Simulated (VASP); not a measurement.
# MgAu (Pm-3m) in VASP: notebook, part 2 of 2

VASP 6.6.1. The steps go on from the part before.

### 3 Single point, PBEsol (17.36 Å³/atom)

This run uses another cell than the first one, of 17.36 Å³/atom.

INCAR reads:

```
SYSTEM = MgAu
ALGO = Normal
EDIFF = 1E-6
ENCUT = 600
GGA = PS
GGA_COMPAT = .False.
ISIF = 2
ISMEAR = 0
LASPH = .True.
LCHARG = .True.
LELF = .True.
LREAL = .False.
LVHAR = .True.
LWAVE = .False.
NBANDS = 14
NELM = 120
PREC = Accurate
SIGMA = 0.05
```

KPOINTS reads:

```
k-points
0
Gamma
  10 10 10
  0 0 0
```

POSCAR reads:

```
MgAu
1.0
    3.2622360131      0.0000000000      0.0000000000
    0.0000000000      3.2622360131      0.0000000000
    0.0000000000      0.0000000000      3.2622360131
Mg Au
1 1
Direct
    0.5000000000      0.5000000000      0.5000000000
    0.0000000000      0.0000000000      0.0000000000
```

Potentials or basis: VASP PAW PBE potentials, release 64 (Mg, Au).

On the command line:

```
$ cat potpaw_PBE.64/Mg/POTCAR potpaw_PBE.64/Au/POTCAR > POTCAR
$ mpirun -np 1 vasp_std > vasp.out
```

OUTCAR:

```text
SYSTEM = MgAu
   EDIFF = 1E-6
   ENCUT = 600
   GGA = PS
   ISIF = 2
   ISMEAR = 0
   LASPH = .True.
   LREAL = .False.
   NELM = 120
   PREC = Accurate

 ion  position               nearest neighbor table
   1  0.500  0.500  0.500-   2 2.83   2 2.83   2 2.83   2 2.83   2 2.83   2 2.83   2 2.83   2 2.83

   2  0.000  0.000  0.000-   1 2.83   1 2.83   1 2.83   1 2.83   1 2.83   1 2.83   1 2.83   1 2.83

  LATTYP: Found a simple cubic cell.
 ALAT       =     3.2622360131

  Lattice vectors:

 A1 = (   3.2622360131,   0.0000000000,   0.0000000000)
 A2 = (   0.0000000000,   3.2622360131,   0.0000000000)
 A3 = (   0.0000000000,   0.0000000000,   3.2622360131)

Analysis of symmetry for initial positions (statically):
=====================================================================
 Subroutine PRICEL returns:
 Original cell was already a primitive cell.

 Routine SETGRP: Setting up the symmetry group for a
 simple cubic supercell.

 Subroutine GETGRP returns: Found 48 space group operations
 (whereof 48 operations were pure point group operations)
 out of a pool of 48 trial point group operations.

The static configuration has the point symmetry O_h .

Analysis of symmetry for dynamics (positions and initial velocities):
=====================================================================
 Subroutine PRICEL returns:
 Original cell was already a primitive cell.

 Routine SETGRP: Setting up the symmetry group for a
 simple cubic supercell.

 Subroutine GETGRP returns: Found 48 space group operations
 (whereof 48 operations were pure point group operations)
 out of a pool of 48 trial point group operations.

The dynamic configuration has the point symmetry O_h .

 Subroutine INISYM returns: Found 48 space group operations
 (whereof 48 operations are pure point group operations),
 and found     1 'primitive' translations

----------------------------------------------------------------------------------------

                                     Primitive cell

  volume of cell :      34.7173

  direct lattice vectors                    reciprocal lattice vectors
     3.262236013  0.000000000  0.000000000     0.306538214  0.000000000  0.000000000
     0.000000000  3.262236013  0.000000000     0.000000000  0.306538214  0.000000000
     0.000000000  0.000000000  3.262236013     0.000000000  0.000000000  0.306538214

  length of vectors
     3.262236013  3.262236013  3.262236013     0.306538214  0.306538214  0.306538214

  position of ions in fractional coordinates (direct lattice)
     0.500000000  0.500000000  0.500000000
     0.000000000  0.000000000  0.000000000

  ion indices of the primitive-cell ions
   primitive index   ion index
                 1           1
                 2           2

----------------------------------------------------------------------------------------

 KPOINTS: k-points

Automatic generation of k-mesh.
 Grid dimensions read from file:
 generate k-points for:   10   10   10

 Generating k-lattice:

  Cartesian coordinates                     Fractional coordinates (reciprocal lattice)
     0.030653821  0.000000000  0.000000000     0.100000000  0.000000000  0.000000000
     0.000000000  0.030653821  0.000000000     0.000000000  0.100000000  0.000000000
     0.000000000  0.000000000  0.030653821     0.000000000  0.000000000  0.100000000

  Length of vectors
     0.030653821  0.030653821  0.030653821

  Shift w.r.t. Gamma in fractional coordinates (k-lattice)
     0.000000000  0.000000000  0.000000000

 Subroutine IBZKPT returns following result:
 ===========================================

 Found     56 irreducible k-points:

 Following reciprocal coordinates:
            Coordinates               Weight
  0.000000  0.000000  0.000000      1.000000
  0.100000  0.000000  0.000000      6.000000
  0.200000  0.000000  0.000000      6.000000
  0.300000  0.000000  0.000000      6.000000
  0.400000  0.000000  0.000000      6.000000
  0.500000  0.000000  0.000000      3.000000
[... 16 lines left out ...]
  0.200000  0.100000  0.100000     24.000000
  0.300000  0.100000  0.100000     24.000000
 [... further k-points ...]
   k-points           NKPTS =     56   k-points in BZ     NKDIM =     56   number of bands    NBANDS=     14
   number of dos      NEDOS =    301   number of ions     NIONS =      2
   total plane-waves  NPLWV =  21952
   dimension x,y,z NGX =    28 NGY =   28 NGZ =   28
   dimension x,y,z NGXF=    56 NGYF=   56 NGZF=   56
   ions per type =               1   1
   NGX,Y,Z   is equivalent  to a cutoff of  14.27, 14.27, 14.27 a.u.
   NGXF,Y,Z  is equivalent  to a cutoff of  28.54, 28.54, 28.54 a.u.
 SYSTEM =  MgAu
   PREC   = accura    normal or accurate (medium, high low for compatibility)
   ISTART =      0    job   : 0-new  1-cont  2-samecut
   ICHARG =      2    charge: 1-file 2-atom 10-const
   ISPIN  =      1    spin polarized calculation?
   LNONCOLLINEAR =      F non collinear calculations
   LSORBIT =      F    spin-orbit coupling
   LASPH  =      T    aspherical Exc in radial PAW
   ENCUT  =  600.0 eV  44.10 Ry    6.64 a.u.   6.52  6.52  6.52*2*pi/ulx,y,z
   NELM   =    120;   NELMIN=  2; NELMDL= -5     # of ELM steps
   EDIFF  = 0.1E-05   stopping-criterion for ELM
   LREAL  =      F    real-space projection
[... 7 lines left out ...]
   TEBEG  =    0.0;   TEEND  =   0.0 temperature during run
   PSTRESS=    0.0 pullay stress
   NELECT =      13.0000    total number of electrons
   NUPDOWN=      -1.0000    fix difference up-down
   EMIN   =  10.00;   EMAX   =-10.00  energy-range for DOS
   EFERMI =   0.00;   METHOD = LEGACY
   ISMEAR =     0;   SIGMA  =   0.05  broadening in eV -4-tet -1-fermi 0-gaus
   EFERMI_NEDOS =   21; number of points for ismear=-14 and -15
   IALGO  =     38    algorithm
   IMIX   =      4    mixing-type and parameters
     AMIX     =   0.40;   BMIX     =  1.00
     AMIX_MAG =   1.60;   BMIX_MAG =  1.00
  volume/ion in A,a.u.               =      17.36       117.14
  Fermi-wavevector in a.u.,A,eV,Ry     =   1.179978  2.229835 18.944045  1.392348
  Thomas-Fermi vector in A             =   2.316279
   LORBIT       =      0    0 simple, 1 ext, 2 COOP (PROOUT), +10 PAW based schemes
   GGA     = PS    functional components
   LHFCALC =     F    Hartree Fock is set to
   AEXX    =    0.0000 exact exchange contribution
   IVDW    =     0    specifies the selected vdW correction
   LEPSILON=     F    determine dielectric tensor
   LRPA    =     F    only Hartree local field effects (RPA)
 non-spin polarized calculation
 Gauss-broadening in eV      SIGMA  =   0.05
  energy-cutoff  :      600.00
  volume of cell :       34.72
 maximum number of plane-waves:      1189
 NGX is ok and might be reduce to    28
   NGX = 13   NGY = 13   NGZ = 13

 number of electron      12.9999998 magnetization

 Free energy of the ion-electron system (eV)
  ---------------------------------------------------
  ext. energy  EPLUGINS =         0.00000000
  ---------------------------------------------------
  free energy    TOTEN  =        -6.86740209 eV

  energy without entropy =       -6.86622551  energy(sigma->0) =       -6.86681380

 E-fermi :   6.7573     XC(G=0): -11.1072

 val. band max:        6.7510427682   @ k =   0.3000   0.0000   0.0000
 cond. band min:       6.7880052003   @ k =   0.4000   0.3000   0.2000
 fundamental gap:      0.0369624321
 Fermi energy:         6.7573184583

 k-point     1 :       0.0000    0.0000    0.0000
  band No.  band energies     occupation
      1      -2.4261      2.00000
      2       0.9191      2.00000
      3       0.9191      2.00000
      4       2.6838      2.00000
      5       2.6838      2.00000
      6       2.6838      2.00000
      7      12.1112      0.00000
      8      12.1112      0.00000
      9      12.1112      0.00000
     10      15.6173      0.00000
     11      15.6173      0.00000
     12      16.8895      0.00000
     13      24.1602      0.00000
     14      24.1602      0.00000
[... 375 lines left out ...]
 k-point    24 :       0.3000    0.1000    0.1000
  band No.  band energies     occupation
      1      -0.8303      2.00000
      2       1.2283      2.00000
      3       1.5434      2.00000
      4       2.1125      2.00000
      5       2.2368      2.00000
      6       2.5930      2.00000
      7       7.0986      0.00000
      8      12.5000      0.00000
      9      12.5035      0.00000
     10      15.7390      0.00000
     11      18.5700      0.00000
     12      18.9661      0.00000
     13      20.2210      0.00000
     14      22.2730      0.00000

 [... further k-points ...]

------------------------ aborting loop because EDIFF is reached ----------------------------------------

  FORCE on cell =-STRESS in cart. coord.  units (eV):
  Direction    XX          YY          ZZ          XY          YZ          ZX
  --------------------------------------------------------------------------------------
  -------------------------------------------------------------------------------------
  Total       -0.1327141     -0.1327141     -0.1327141     -0.0000000     -0.0000000      0.0000000
  in kB       -6.1246529     -6.1246529     -6.1246529     -0.0000000     -0.0000000      0.0000000
  external PRESSURE =      -6.1246529 kB  Pullay stress =       0.0000000 kB

 VOLUME and BASIS-vectors are now :
 -----------------------------------------------------------------------------
  energy-cutoff  :      600.00
  volume of cell :       34.72
      direct lattice vectors                 reciprocal lattice vectors
     3.262236013  0.000000000  0.000000000     0.306538214  0.000000000  0.000000000
     0.000000000  3.262236013  0.000000000     0.000000000  0.306538214  0.000000000
     0.000000000  0.000000000  3.262236013     0.000000000  0.000000000  0.306538214

 POSITION                                       TOTAL-FORCE (eV/Angst)
 -----------------------------------------------------------------------------------
      1.63112      1.63112      1.63112         0.000000      0.000000      0.000000
      0.00000      0.00000      0.00000         0.000000      0.000000      0.000000
 -----------------------------------------------------------------------------------
    total drift:                               -0.000000     -0.000000     -0.000000

  FREE ENERGIE OF THE ION-ELECTRON SYSTEM (eV)
  ---------------------------------------------------
  free  energy   TOTEN  =        -6.8674020924 eV

  energy  without entropy=       -6.8662255147  energy(sigma->0) =       -6.86681380
```

stdout:

```text
POSCAR found type information on POSCAR MgAu
 POSCAR found :  2 types and       2 ions
 scaLAPACK will be used
 -----------------------------------------------------------------------------
|                                                                             |
|                                                                             |
|     You enforced a specific xc type in the INCAR file but a different       |
|     I HOPE YOU KNOW WHAT YOU ARE DOING!                                     |
|                                                                             |
 -----------------------------------------------------------------------------

 LDA part: xc-table for (Slater+PW92), standard interpolation
 POSCAR, INCAR and KPOINTS ok, starting setup
 FFT: planning ... GRIDC
 FFT: planning ... GRID_SOFT
 FFT: planning ... GRID
 WAVECAR not read
 entering main loop
```

It took 13 s on 1 thread of Intel Xeon 8481C, shared host; peak memory 0.18 GiB.

Results:

| Property | Result |
| --- | --- |
| Free energy | -6.8674 eV |
| Pressure | -0.6 GPa |
| Band gap on the k mesh | zero (an odd number of electrons rules out a gap without spin polarisation) |

Levels at points of the mesh, in eV from the Fermi level:
```
           k point  band 4  band 5  band 6  band 7  band 8  band 9
(0.00, 0.00, 0.00)   -4.07   -4.07   -4.07    5.35    5.35    5.35
(0.50, 0.00, 0.00)   -4.77   -4.32   -3.98   -2.59    7.43    8.48
(0.50, 0.50, 0.00)   -4.66   -3.34   -1.38   -1.38   -0.65    3.93
(0.50, 0.50, 0.50)   -3.30   -3.30    1.92    1.92    1.92    2.47
```

Caveat: the PAW data sets were made with another functional, which shifts forces and pressure a little; spin-orbit coupling is left out, which moves the levels of the heavy elements.

The gap in the log of VASP goes by the Fermi energy; the results here count the filled bands.